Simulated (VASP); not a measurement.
# LaB6 (LaB6 (Pm-3m)) (Pm-3m) in VASP: notebook

LaB6 (LaB6 (Pm-3m)) is run at these levels: PBEsol; tasks: single point, relaxation of cell and atoms.

All numbers are computed with VASP 6.6.1; they aren't measurements. Logs are shortened: lines on timing, memory, paths and dates and some standing lists are left out, and cuts for length are marked.

**1. The cell of the first run**

Symmetry: Pm-3m, No. 221, cubic system. The conventional cell has a = 4.130 Å, b = 4.130 Å, c = 4.130 Å, α = 90.00°, β = 90.00°, γ = 90.00°. La (site symmetry m-3m) has 24 B at 3.03 Å within 4.0 Å. Within 2.2 Å of B (site symmetry 4mm) lie 5 B at 1.65 to 1.75 Å.

**2. Single point, PBEsol**

Contents of INCAR:

```
ALGO = Normal ; EDIFF = 1E-6
ENCUT = 520 ; GGA = PS
ISIF = 2 ; ISMEAR = -1
LASPH = True ; LCHARG = False
LREAL = False ; LWAVE = False
NBANDS = 24 ; NELM = 80
PREC = Accurate ; SIGMA = 0.05
```

Contents of KPOINTS:

```
k-points
0
Gamma
  9 9 9
```

Contents of POSCAR:

```
LaB6
1.0
    4.1298961461      0.0000000000      0.0000000000
    0.0000000000      4.1298961461      0.0000000000
    0.0000000000      0.0000000000      4.1298961461
La B
1 6
Direct
    0.0000000000      0.0000000000      0.0000000000
    0.8004041426      0.5000000000      0.5000000000
    0.1995958574      0.5000000000      0.5000000000
    0.5000000000      0.5000000000      0.8004041426
    0.5000000000      0.5000000000      0.1995958574
    0.5000000000      0.1995958574      0.5000000000
    0.5000000000      0.8004041426      0.5000000000
```

Potentials or basis: VASP PAW PBE potentials, release 64 (La, B).

Run with:

```bash
cat potpaw_PBE.64/La/POTCAR potpaw_PBE.64/B/POTCAR > POTCAR
mpirun -np 1 vasp_std > vasp.out
```

OUTCAR:

```text
EDIFF = 1E-6
   ENCUT = 520
   GGA = PS
   ISIF = 2
   ISMEAR = -1
   LASPH = True
   LREAL = False
   NELM = 80
   PREC = Accurate

 ion  position               nearest neighbor table
   1  0.000  0.000  0.000-
   2  0.800  0.500  0.500-   3 1.65   4 1.75   5 1.75   6 1.75   7 1.75
   3  0.200  0.500  0.500-   2 1.65   4 1.75   5 1.75   6 1.75   7 1.75
   4  0.500  0.500  0.800-   5 1.65   3 1.75   2 1.75   6 1.75   7 1.75
   5  0.500  0.500  0.200-   4 1.65   3 1.75   2 1.75   6 1.75   7 1.75
   6  0.500  0.200  0.500-   7 1.65   3 1.75   4 1.75   5 1.75   2 1.75
   7  0.500  0.800  0.500-   6 1.65   3 1.75   4 1.75   5 1.75   2 1.75

  LATTYP: Found a simple cubic cell.
 ALAT       =     4.1298961461

  Lattice vectors:

 A1 = (   4.1298961461,   0.0000000000,   0.0000000000)
 A2 = (   0.0000000000,   4.1298961461,   0.0000000000)
 A3 = (   0.0000000000,   0.0000000000,   4.1298961461)

Analysis of symmetry for initial positions (statically):
=====================================================================
 Subroutine PRICEL returns:
 Original cell was already a primitive cell.

 Routine SETGRP: Setting up the symmetry group for a
 simple cubic supercell.

 Subroutine GETGRP returns: Found 48 space group operations
 (whereof 48 operations were pure point group operations)
 out of a pool of 48 trial point group operations.

The static configuration has the point symmetry O_h .

Analysis of symmetry for dynamics (positions and initial velocities):
=====================================================================
 Subroutine PRICEL returns:
 Original cell was already a primitive cell.

 Routine SETGRP: Setting up the symmetry group for a
 simple cubic supercell.

 Subroutine GETGRP returns: Found 48 space group operations
 (whereof 48 operations were pure point group operations)
 out of a pool of 48 trial point group operations.

The dynamic configuration has the point symmetry O_h .

 Subroutine INISYM returns: Found 48 space group operations
 (whereof 48 operations are pure point group operations),
 and found     1 'primitive' translations

----------------------------------------------------------------------------------------

                                     Primitive cell
[... 95 lines left out ...]
   ISPIN  =      1    spin polarized calculation?
   LNONCOLLINEAR =      F non collinear calculations
   LSORBIT =      F    spin-orbit coupling
   LASPH  =      T    aspherical Exc in radial PAW
   ENCUT  =  520.0 eV  38.22 Ry    6.18 a.u.   7.68  7.68  7.68*2*pi/ulx,y,z
   NELM   =     80;   NELMIN=  2; NELMDL= -5     # of ELM steps
   EDIFF  = 0.1E-05   stopping-criterion for ELM
   LREAL  =      F    real-space projection
   EDIFFG = 0.1E-04   stopping-criterion for IOM
   NSW    =      0    number of steps for IOM
   IBRION =     -1    ionic relax: 0-MD 1-quasi-New 2-CG
   NFREE  =      0    steps in history (QN), initial steepest desc. (CG)
   ISIF   =      2    stress and relaxation
   ISYM   =      2    0-nonsym 1-usesym 2-fastsym
   POTIM  = 0.5000    time-step for ionic-motion
   TEBEG  =    0.0;   TEEND  =   0.0 temperature during run
   PSTRESS=    0.0 pullay stress
   NELECT =      29.0000    total number of electrons
   NUPDOWN=      -1.0000    fix difference up-down
   EMIN   =  10.00;   EMAX   =-10.00  energy-range for DOS
   EFERMI =   0.00;   METHOD = LEGACY
   ISMEAR =    -1;   SIGMA  =   0.05  broadening in eV -4-tet -1-fermi 0-gaus
   EFERMI_NEDOS =   21; number of points for ismear=-14 and -15
   IALGO  =     38    algorithm
   IMIX   =      4    mixing-type and parameters
     AMIX     =   0.40;   BMIX     =  1.00
     AMIX_MAG =   1.60;   BMIX_MAG =  1.00
  volume/ion in A,a.u.               =      10.06        67.91
  Fermi-wavevector in a.u.,A,eV,Ry     =   1.217872  2.301445 20.180332  1.483213
  Thomas-Fermi vector in A             =   2.353178
   LORBIT       =      0    0 simple, 1 ext, 2 COOP (PROOUT), +10 PAW based schemes
   GGA     = PS    functional components
   LHFCALC =     F    Hartree Fock is set to
   AEXX    =    0.0000 exact exchange contribution
   IVDW    =     0    specifies the selected vdW correction
   LEPSILON=     F    determine dielectric tensor
   LRPA    =     F    only Hartree local field effects (RPA)
 non-spin polarized calculation
  energy-cutoff  :      520.00
  volume of cell :       70.44
 maximum number of plane-waves:      1916
 NGX is ok and might be reduce to    32
   NGX = 15   NGY = 15   NGZ = 15

 number of electron      29.0000002 magnetization

 Free energy of the ion-electron system (eV)
  ---------------------------------------------------
  ext. energy  EPLUGINS =         0.00000000
  ---------------------------------------------------
  free energy    TOTEN  =       -51.53012308 eV

  energy without entropy =      -51.52128734  energy(sigma->0) =      -51.52570521

 E-fermi :   8.6786     XC(G=0): -11.4502

 val. band max:        8.6562657975   @ k =   0.4444   0.3333   0.0000
 cond. band min:       8.6930834698   @ k =   0.4444   0.2222   0.2222
 fundamental gap:      0.0368176723
 Fermi energy:         8.6785809985

 k-point     1 :       0.0000    0.0000    0.0000
  band No.  band energies     occupation
      1     -24.3016      2.00000
      2      -8.0553      2.00000
      3      -8.0553      2.00000
      4      -8.0553      2.00000
      5      -6.9712      2.00000
      6       0.6523      2.00000
[... 637 lines left out ...]
     23      11.5922      0.00000
     24      12.1207      0.00000

 [... further k-points ...]
[... 5 lines left out ...]
  --------------------------------------------------------------------------------------
  -------------------------------------------------------------------------------------
  Total        0.0594490      0.0594490      0.0594490      0.0000000      0.0000000      0.0000000
  in kB        1.3521901      1.3521901      1.3521901      0.0000000      0.0000000      0.0000000
  external PRESSURE =       1.3521901 kB  Pullay stress =       0.0000000 kB

 VOLUME and BASIS-vectors are now :
 -----------------------------------------------------------------------------
  energy-cutoff  :      520.00
  volume of cell :       70.44
      direct lattice vectors                 reciprocal lattice vectors
     4.129896146  0.000000000  0.000000000     0.242136839  0.000000000  0.000000000
     0.000000000  4.129896146  0.000000000     0.000000000  0.242136839  0.000000000
     0.000000000  0.000000000  4.129896146     0.000000000  0.000000000  0.242136839

 POSITION                                       TOTAL-FORCE (eV/Angst)
 -----------------------------------------------------------------------------------
      0.00000      0.00000      0.00000         0.000000      0.000000      0.000000
      3.30559      2.06495      2.06495         0.019264      0.000000      0.000000
      0.82431      2.06495      2.06495        -0.019264      0.000000      0.000000
      2.06495      2.06495      3.30559         0.000000      0.000000      0.019264
      2.06495      2.06495      0.82431         0.000000      0.000000     -0.019264
      2.06495      0.82431      2.06495         0.000000     -0.019264      0.000000
      2.06495      3.30559      2.06495         0.000000      0.019264      0.000000
 -----------------------------------------------------------------------------------
    total drift:                                0.000000     -0.000000      0.000000

  FREE ENERGIE OF THE ION-ELECTRON SYSTEM (eV)
  ---------------------------------------------------
  free  energy   TOTEN  =       -51.5301230840 eV

  energy  without entropy=      -51.5212873353  energy(sigma->0) =      -51.52570521
```

OSZICAR:

```text
N       E                     dE             d eps       ncg     rms          rms(c)
DAV:   1     0.191635075295E+03    0.19164E+03   -0.11095E+04  1848   0.154E+03
DAV:   2    -0.275556514290E+02   -0.21919E+03   -0.18068E+03  1912   0.264E+02
DAV:   3    -0.546823829842E+02   -0.27127E+02   -0.25755E+02  2448   0.109E+02
DAV:   4    -0.558675295817E+02   -0.11851E+01   -0.11818E+01  3040   0.203E+01
DAV:   5    -0.558921948495E+02   -0.24665E-01   -0.24651E-01  2448   0.252E+00    0.915E+00
DAV:   6    -0.518534547133E+02    0.40387E+01   -0.89940E+00  2744   0.154E+01    0.464E+00
DAV:   7    -0.515643273167E+02    0.28913E+00   -0.38433E+00  2672   0.889E+00    0.195E+00
DAV:   8    -0.516936386076E+02   -0.12931E+00   -0.16668E+00  2992   0.124E+01    0.145E+00
DAV:   9    -0.515555928120E+02    0.13805E+00   -0.26286E-01  2840   0.389E+00    0.733E-01
DAV:  10    -0.515289109424E+02    0.26682E-01   -0.18027E-01  2976   0.323E+00    0.150E-01
DAV:  11    -0.515308246453E+02   -0.19137E-02   -0.13986E-02  2296   0.624E-01    0.129E-01
DAV:  12    -0.515305546482E+02    0.27000E-03   -0.71611E-04  3032   0.211E-01    0.797E-02
DAV:  13    -0.515301290579E+02    0.42559E-03   -0.27830E-03  2960   0.425E-01    0.184E-02
DAV:  14    -0.515301239929E+02    0.50650E-05   -0.24740E-04  2872   0.152E-01    0.825E-03
DAV:  15    -0.515301224736E+02    0.15193E-05   -0.14445E-05  2832   0.432E-02    0.410E-03
DAV:  16    -0.515301230840E+02   -0.61039E-06   -0.27375E-06  2288   0.860E-03
   1 F= -.51530123E+02 E0= -.51525705E+02  d E =-.883575E-02
```

stdout:

```text
POSCAR found type information on POSCAR LaB
 POSCAR found :  2 types and       7 ions
 scaLAPACK will be used
 -----------------------------------------------------------------------------
|                                                                             |
|                                                                             |
|     You enforced a specific xc type in the INCAR file but a different       |
|     I HOPE YOU KNOW WHAT YOU ARE DOING!                                     |
|                                                                             |
 -----------------------------------------------------------------------------

 LDA part: xc-table for (Slater+PW92), standard interpolation
 POSCAR, INCAR and KPOINTS ok, starting setup
 FFT: planning ... GRIDC
 FFT: planning ... GRID_SOFT
 FFT: planning ... GRID
 WAVECAR not read
 entering main loop
```

It took 26 s on 1 thread of Intel Xeon 6975P-C (Granite Rapids), shared host; peak memory 0.21 GiB.

Results:

- Free energy: -51.5301 eV
- Pressure: 0.1 GPa
- Largest force: 0.019 eV/Å

Forces in eV/Å, atoms in the order of the input:
```
La   0.000  0.000  0.000
B    0.019  0.000  0.000
B   -0.019  0.000  0.000
B    0.000  0.000  0.019
B    0.000  0.000 -0.019
B    0.000 -0.019  0.000
B    0.000  0.019  0.000
```

Levels at points of the mesh, in eV from the Fermi level:
```csv
k point,band 12,band 13,band 14,band 15,band 16,band 17
"(0.00, 0.00, 0.00)",-1.91,-1.91,-1.91,0.19,0.19,0.19
```

Caveat: the PAW data sets were made with another functional, which shifts forces and pressure a little; spin-orbit coupling is left out, which moves the levels of the heavy elements.

**3. Relaxation of cell and atoms, PBEsol**

This run uses another cell than the first one, of 10.23 Å³/atom, 1.017 times its volume.

Contents of INCAR:

```
PREC = Accurate
ENCUT = 600
EDIFF = 1E-6
ISMEAR = -1
SIGMA = 0.05
LREAL = False
LASPH = True
NELM = 60
ALGO = Normal
ISIF = 3
LWAVE = False
LCHARG = False
GGA = PS
IBRION = 2
NSW = 80
EDIFFG = -0.01
```

Contents of KPOINTS:

```
regular mesh
0
Gamma
  9 9 9
```

Contents of POSCAR:

```
LaB6
1.0
    4.1526084000      0.0000000000      0.0000000000
    0.0000000000      4.1526084000      0.0000000000
    0.0000000000      0.0000000000      4.1526084000
La B
1 6
Direct
    0.0000000000      0.0000000000      0.0000000000
    0.8001218200      0.5000000000      0.5000000000
    0.1998781800      0.5000000000      0.5000000000
    0.5000000000      0.5000000000      0.8001218200
    0.5000000000      0.5000000000      0.1998781800
    0.5000000000      0.1998781800      0.5000000000
    0.5000000000      0.8001218200      0.5000000000
```

Potentials or basis: VASP PAW PBE potentials, release 64 (La, B).

Run with:

```bash
cat potpaw_PBE.64/La/POTCAR potpaw_PBE.64/B/POTCAR > POTCAR
mpirun -np 1 vasp_std > vasp.out
```

Wall time 100 s (1 thread of Intel Xeon 6975P-C (Granite Rapids), shared host); peak memory 0.25 GiB.

It converged, with:

```
Free energy                            : -51.5367 eV
Relaxed volume                         : 10.07 Å³/atom
Relaxed cell                           : a = 4.130 Å, b = 4.130 Å, c = 4.130 Å, α = 90.00°, β = 90.00°, γ = 90.00°
Space group after relaxing (to 0.05 Å) : Pm-3m (No. 221)
Energy gained by relaxing              : 1.4 meV/atom
Ionic steps                            : 6
Pressure after relaxing                : 0.1 GPa
```

Step by step:
```csv
step,energy change (eV),largest force (eV/Å),pressure (GPa),volume (Å³)
1,0.0000,0.0365,-2.75,71.61
2,-0.0062,0.0160,1.79,69.81
3,-0.0099,0.0254,0.02,70.48
4,-0.0099,0.0250,0.08,70.46
5,-0.0098,0.0517,0.02,70.46
6,-0.0099,0.0007,0.06,70.46
```

Final structure:
```cif
data_structure
_symmetry_space_group_name_H-M 'P 1'
_symmetry_Int_Tables_number 1
_cell_length_a 4.1303
_cell_length_b 4.1303
_cell_length_c 4.1303
_cell_angle_alpha 90.000
_cell_angle_beta 90.000
_cell_angle_gamma 90.000
_cell_volume 70.46
loop_
_atom_site_label
_atom_site_type_symbol
_atom_site_fract_x
_atom_site_fract_y
_atom_site_fract_z
_atom_site_occupancy
La1 La 0.00000 0.00000 0.00000 1
B1 B 0.80048 0.50000 0.50000 1
B2 B 0.19952 0.50000 0.50000 1
B3 B 0.50000 0.50000 0.80048 1
B4 B 0.50000 0.50000 0.19952 1
B5 B 0.50000 0.19952 0.50000 1
B6 B 0.50000 0.80048 0.50000 1
```

Levels at points of the mesh, in eV from the Fermi level:
| k point | band 12 | band 13 | band 14 | band 15 | band 16 | band 17 |
| --- | --- | --- | --- | --- | --- | --- |
| (0.00, 0.00, 0.00) | -1.91 | -1.91 | -1.91 | 0.19 | 0.19 | 0.19 |

Caveat: the PAW data sets were made with another functional, which shifts forces and pressure a little; spin-orbit coupling is left out, which moves the levels of the heavy elements.
